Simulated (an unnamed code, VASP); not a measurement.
## BaP2Rh2: VASP beside the unnamed code

One calculation is typed for both programs; each brings its own data sets. How far apart do they land? The cell is taken from a series of runs on this material, whose earlier steps may have relaxed, scaled, displaced or heated it; both programs get it as it stands.

Program: the unnamed code. Level of theory: plane waves, with VASP 6.6.1 beside it; PBEsol. Results are calculated unless marked as measured.

## 1. The structure

The structure is tetragonal, space group I4/mmm (No. 139). The conventional cell has a = 3.905 Å, b = 3.905 Å, c = 12.566 Å, α = 90.00°, β = 90.00°, γ = 90.00°. Ba has 8 P at 3.33 Å and 8 Rh at 3.70 Å nearest. P has 4 Rh at 2.34 Å and 4 Ba at 3.33 Å nearest. Nearest to Rh lie 4 P at 2.34 Å and 4 Rh at 2.76 Å and 4 Ba at 3.70 Å. Farther neighbours are not listed.

Structure file:

```xyz
5
Lattice="-1.9524 1.9524 6.2831 1.9524 -1.9524 6.2831 1.9524 1.9524 -6.2831" Properties=species:S:1:pos:R:3 pbc="T T T"
Ba    0.0000    0.0000    0.0000
P     0.0000    0.0000    8.1411
P     0.0000    0.0000    4.4252
Rh    0.0000    1.9524    3.1416
Rh    1.9524    0.0000    3.1416
```

## 2. VASP: relaxation of cell and atoms, PBEsol

The relaxed volume is the usual yardstick between codes: in a stiff, nearly cubic crystal its relative difference is about their pressure difference at one cell divided by the bulk modulus.

Lines of VASP's logs that name or quote its potential files are left out.

Input file INCAR:

```
SYSTEM = BaP2Rh2
PREC = Accurate
ENCUT = 500
EDIFF = 1E-07
NELM = 120
ISMEAR = 1
SIGMA = 0.2
LREAL = .FALSE.
ALGO = Normal
GGA = PS
NBANDS = 31
LASPH = .TRUE.
LORBIT = 11
LWAVE = .FALSE.
LCHARG = .FALSE.
ISIF = 3
IBRION = 2
NSW = 80
EDIFFG = -0.005
GGA_COMPAT = .FALSE.
NELMIN = 4
KPAR = 2
```

Input file POSCAR:

```
BaP2Rh2
1.0
   -1.9524240000      1.9524240000      6.2831240000
    1.9524240000     -1.9524240000      6.2831240000
    1.9524240000      1.9524240000     -6.2831240000
Ba P Rh
1 2 2
Direct
    0.0000000000      0.0000000000      0.0000000000
    0.6478534404      0.6478534404      0.0000000000
    0.3521465596      0.3521465596      0.0000000000
    0.7500000000      0.2500000000      0.5000000000
    0.2500000000      0.7500000000      0.5000000000
```

Input file KPOINTS:

```
Automatic mesh
0
Gamma
9 9 9
0 0 0
```

PAW data sets: Ba_sv, P and Rh_pv (PBE family, release 64).

Command:

```
> mpirun -np 2 vasp_std
```

Numbers of over 12 decimals in the logs are rounded to 6 here.

Log:

```text
[banner, memory and clock lines left out]
running    2 mpi-ranks, on    1 nodes
 distrk:  each k-point on    1 cores,    2 groups
 distr:  one band on    1 cores,    1 groups

 POSCAR found type information on POSCAR BaP Rh
 POSCAR found :  3 types and       5 ions
|                                                                             |
|               ----> ADVICE to this user running VASP <----                  |
|                                                                             |
|     You enforced a specific xc type in the INCAR file but a different       |
|     [... a line on the potential file left out ...]
|     I HOPE YOU KNOW WHAT YOU ARE DOING!                                     |
|                                                                             |

 LDA part: xc-table for (Slater+PW92), standard interpolation
 POSCAR, INCAR and KPOINTS ok, starting setup
 FFT: planning ... GRIDC
 FFT: planning ... GRID_SOFT
 FFT: planning ... GRID
 WAVECAR not read
 entering main loop
       N       E                     dE             d eps       ncg     rms          rms(c)
DAV:   1     0.448185691663E+03    0.44819E+03   -0.27538E+04  4930   0.155E+03
DAV:   2    -0.149207050935E+02   -0.46311E+03   -0.44738E+03  5280   0.416E+02
DAV:   3    -0.364910809725E+02   -0.21570E+02   -0.21084E+02  6281   0.854E+01
DAV:   4    -0.369346332633E+02   -0.44355E+00   -0.44251E+00  6088   0.107E+01
DAV:   5    -0.369444978773E+02   -0.98646E-02   -0.98625E-02  6377   0.142E+00    0.215E+01
DAV:   6    -0.360903440524E+02    0.85415E+00   -0.20621E+01  5273   0.308E+01    0.104E+01
DAV:   7    -0.351109175117E+02    0.97943E+00   -0.71302E+00  5196   0.190E+01    0.627E+00
DAV:   8    -0.350081014395E+02    0.10282E+00   -0.41903E-01  5406   0.401E+00    0.172E+00
DAV:   9    -0.349945154444E+02    0.13586E-01   -0.58085E-02  6004   0.161E+00    0.332E-01
DAV:  10    -0.349943980150E+02    0.11743E-03   -0.42026E-03  5513   0.456E-01    0.132E-01
DAV:  11    -0.349943666347E+02    0.31380E-04   -0.45309E-04  5518   0.146E-01    0.526E-02
DAV:  12    -0.349943616790E+02    0.49557E-05   -0.49917E-05  5972   0.521E-02    0.170E-02
DAV:  13    -0.349943616849E+02   -0.58708E-08   -0.81274E-06  5505   0.211E-02    0.597E-03
DAV:  14    -0.349943614019E+02    0.28294E-06   -0.14728E-06  5710   0.851E-03    0.188E-03
DAV:  15    -0.349943614144E+02   -0.12474E-07   -0.22678E-07  4267   0.301E-03
   1 F= -.34994361E+02 E0= -.34994934E+02  d E =-.349944E+02
[...]
2 F= -.34994348E+02 E0= -.34995019E+02  d E =0.134228E-04
[...]
3 F= -.34995238E+02 E0= -.34995861E+02  d E =-.876637E-03
[...]
4 F= -.34995717E+02 E0= -.34996334E+02  d E =-.479377E-03
[...]
5 F= -.34995826E+02 E0= -.34996436E+02  d E =-.587629E-03
[...]
6 F= -.34995826E+02 E0= -.34996436E+02  d E =-.588399E-03
 curvature:  -0.96 expect dE=-0.459E-04 dE for cont linesearch -0.298E-09
 trial: gam= 0.06761 g(F)=  0.306E-05 g(S)=  0.449E-04 ort =-0.530E-06 (trialstep = 0.103E+01)
 search vector abs. value=  0.520E-04
 bond charge predicted
       N       E                     dE             d eps       ncg     rms          rms(c)
DAV:   1    -0.349962028885E+02   -0.37637E-03   -0.97678E-03  4818   0.634E-01    0.113E-01
DAV:   2    -0.349959969240E+02    0.20596E-03   -0.14338E-03  5252   0.280E-01    0.799E-02
DAV:   3    -0.349958819910E+02    0.11493E-03   -0.36435E-04  5217   0.150E-01    0.274E-02
DAV:   4    -0.349958619742E+02    0.20017E-04   -0.79099E-05  5357   0.500E-02    0.116E-02
DAV:   5    -0.349958614941E+02    0.48003E-06   -0.51126E-06  5478   0.147E-02    0.543E-03
DAV:   6    -0.349958612386E+02    0.25553E-06   -0.57589E-07  5410   0.381E-03    0.164E-03
DAV:   7    -0.349958611936E+02    0.45039E-07   -0.52961E-08  2941   0.137E-03
   7 F= -.34995861E+02 E0= -.34996470E+02  d E =-.347430E-04
 trial-energy change:   -0.000035  1 .order   -0.000035   -0.000050   -0.000020
 step:   1.7328(harm=  1.7328)  dis= 0.00004  next Energy=   -34.995868 (dE=-0.416E-04)
 reached required accuracy - stopping structural energy minimisation
```

OUTCAR, selected parts (step 2):

```text
ion  position               nearest neighbor table
   1  0.000  0.000  0.000-   2 3.33   2 3.33   2 3.33   3 3.33   2 3.33   3 3.33   3 3.33   3 3.33
                             5 3.70   5 3.70   4 3.70   4 3.70   4 3.70   5 3.70   5 3.70   4 3.70
   2  0.648  0.648  0.000-   5 2.34   4 2.34   4 2.34   5 2.34   1 3.33   1 3.33   1 3.33   1 3.33

  LATTYP: Found a body centered tetragonal cell.
 ALAT       =     3.9048480000
 C/A-ratio  =     3.2181145079

 Subroutine GETGRP returns: Found 16 space group operations
 (whereof 16 operations were pure point group operations)

The static configuration has the point symmetry D_4h.

 Found     75 irreducible k-points:

   k-points           NKPTS =     75   k-points in BZ     NKDIM =     75   number of bands    NBANDS=     31

   dimension x,y,z NGX =    50 NGY =   50 NGZ =   50
   dimension x,y,z NGXF=   100 NGYF=  100 NGZF=  100

   ENCUT  =  500.0 eV  36.75 Ry    6.06 a.u.  12.51 12.51 12.51*2*pi/ulx,y,z

   NELECT =      50.0000    total number of electrons

 k-points in reciprocal lattice and weights: Automatic mesh
   0.00000000  0.00000000  0.00000000       0.001
   0.11111111 -0.00000000  0.00000000       0.011
   0.22222222 -0.00000000  0.00000000       0.011
   0.33333333 -0.00000000  0.00000000       0.011
   0.44444444 -0.00000000  0.00000000       0.011
   0.11111111  0.11111111  0.00000000       0.011
   0.22222222  0.11111111  0.00000000       0.022
   0.33333333  0.11111111  0.00000000       0.022
   0.44444444  0.11111111  0.00000000       0.022
[...]
-0.44444444  0.44444444  0.44444444       0.005
  -0.44444444 -0.44444444  0.44444444       0.003

 average (electrostatic) potential at core
       1 -32.2493       2 -81.5234       3 -81.5234       4 -75.2977       5 -75.2977

 E-fermi :   7.6802

 k-point     1 :       0.0000    0.0000    0.0000
  band No.  band energies     occupation
    ...
     21       5.3139      2.00000
     22       6.1223      2.00000
     23       6.6738      2.00000
     24       6.6738      2.00000
     25       7.5492      1.88611
     26       7.8026      0.14938
     27       9.6145     -0.00000
     28      10.0799     -0.00000
     29      10.0799     -0.00000
     30      10.1118     -0.00000
    ...

 k-point     2 :       0.1111   -0.0000    0.0000
  band No.  band energies     occupation
    ...
     21       5.3886      2.00000
     22       5.9746      2.00000
     23       6.4035      2.00000
     24       6.4285      2.00000
     25       7.6956      0.87036
     26       7.8326      0.04054
     27       9.5251     -0.00000
     28       9.8086     -0.00000
     29       9.8117     -0.00000
     30      10.6152     -0.00000
    ...

 k-point     3 :       0.2222   -0.0000    0.0000
  band No.  band energies     occupation
    ...
     21       5.5016      2.00000
     22       5.5931      2.00000
     23       5.8690      2.00000
     24       5.8820      2.00000
     25       7.6160      1.51330
     26       8.0195     -0.03739
     27       9.3050     -0.00000
     28       9.4208     -0.00000
     29      10.1114     -0.00000
     30      11.1607     -0.00000
    ...

  Total       -0.0141501     -0.0141501      0.0202985      0.0000000     -0.0000000      0.0000000
  in kB       -0.2349802     -0.2349802      0.3370825      0.0000000     -0.0000000      0.0000000
  external PRESSURE =      -0.0442926 kB  Pullay stress =       0.0000000 kB

  energy-cutoff  :      500.00
  volume of cell :       96.48
      direct lattice vectors                 reciprocal lattice vectors
    -1.955511039  1.955511039  6.307499055     0.000000000  0.255687639  0.079270721
     1.955511039 -1.955511039  6.307499055     0.255687639  0.000000000  0.079270721
     1.955511039  1.955511039 -6.307499055     0.255687639  0.255687639  0.000000000

 POSITION                                       TOTAL-FORCE (eV/Angst)
 -----------------------------------------------------------------------------------
     -0.00000      0.00000      0.00000        -0.000000     -0.000000      0.000000
      0.00000      0.00000      8.18045         0.000000      0.000000     -0.002136
      0.00000      0.00000      4.43455        -0.000000     -0.000000      0.002136
     -0.00000      1.95551      3.15375        -0.000000     -0.000000     -0.000000
      1.95551     -0.00000      3.15375        -0.000000     -0.000000      0.000000
 -----------------------------------------------------------------------------------
    total drift:                               -0.000000      0.000000      0.000000

  FREE ENERGIE OF THE ION-ELECTRON SYSTEM (eV)
  ---------------------------------------------------
  free  energy   TOTEN  =       -34.9958611936 eV

  energy  without entropy=      -34.9976866022  energy(sigma->0) =      -34.99646966

 reached required accuracy - stopping structural energy minimisation

 total charge
# of ion       s       p       d       tot
------------------------------------------
    1        2.005   5.573   0.389   7.967
    2        1.035   1.407   0.000   2.443
    3        1.035   1.407   0.000   2.443
    4        0.386   6.344   7.263  13.993
    5        0.386   6.344   7.263  13.993
--------------------------------------------------
tot          4.847  21.076  14.914  40.838

[... 3 further parts left out ...]
```

CONTCAR:

```
BaP2Rh2
   1.00000000000000
    -1.9555110385319410    1.9555110385319410    6.3074990548617436
     1.9555110385319410   -1.9555110385319410    6.3074990548617436
     1.9555110385319410    1.9555110385319410   -6.3074990548617436
  Ba              P               Rh
     1     2     2
Direct
     0.0000000000000000    0.0000000000000000    0.0000000000000000
     0.6484700395349515    0.6484700395349515    0.0000000000000000
     0.3515299604650486    0.3515299604650486    0.0000000000000000
     0.7500000000000000    0.2500000000000000    0.5000000000000000
     0.2500000000000000    0.7500000000000000    0.5000000000000000
```

Harder data sets than Ba_sv exist (the GW ones), and pressures, volumes and forces can shift noticeably with them.

(Part 1 of 2 ends here.)

[Lines on the potential files, build, host, timing and source positions are cut from VASP's logs without a mark.]

[Logs are printed without paths, hosts, clocks, repeated set-up lines and the standing remarks that a program may print on its own settings, such as how far it seeks lower states.]

[Hosts, paths, dates, database ids (printed as entryN), source tags and the programs' standing remarks are cut or masked in the printed files.]

[VASP runs that did not converge can be left out without a line of their own.]
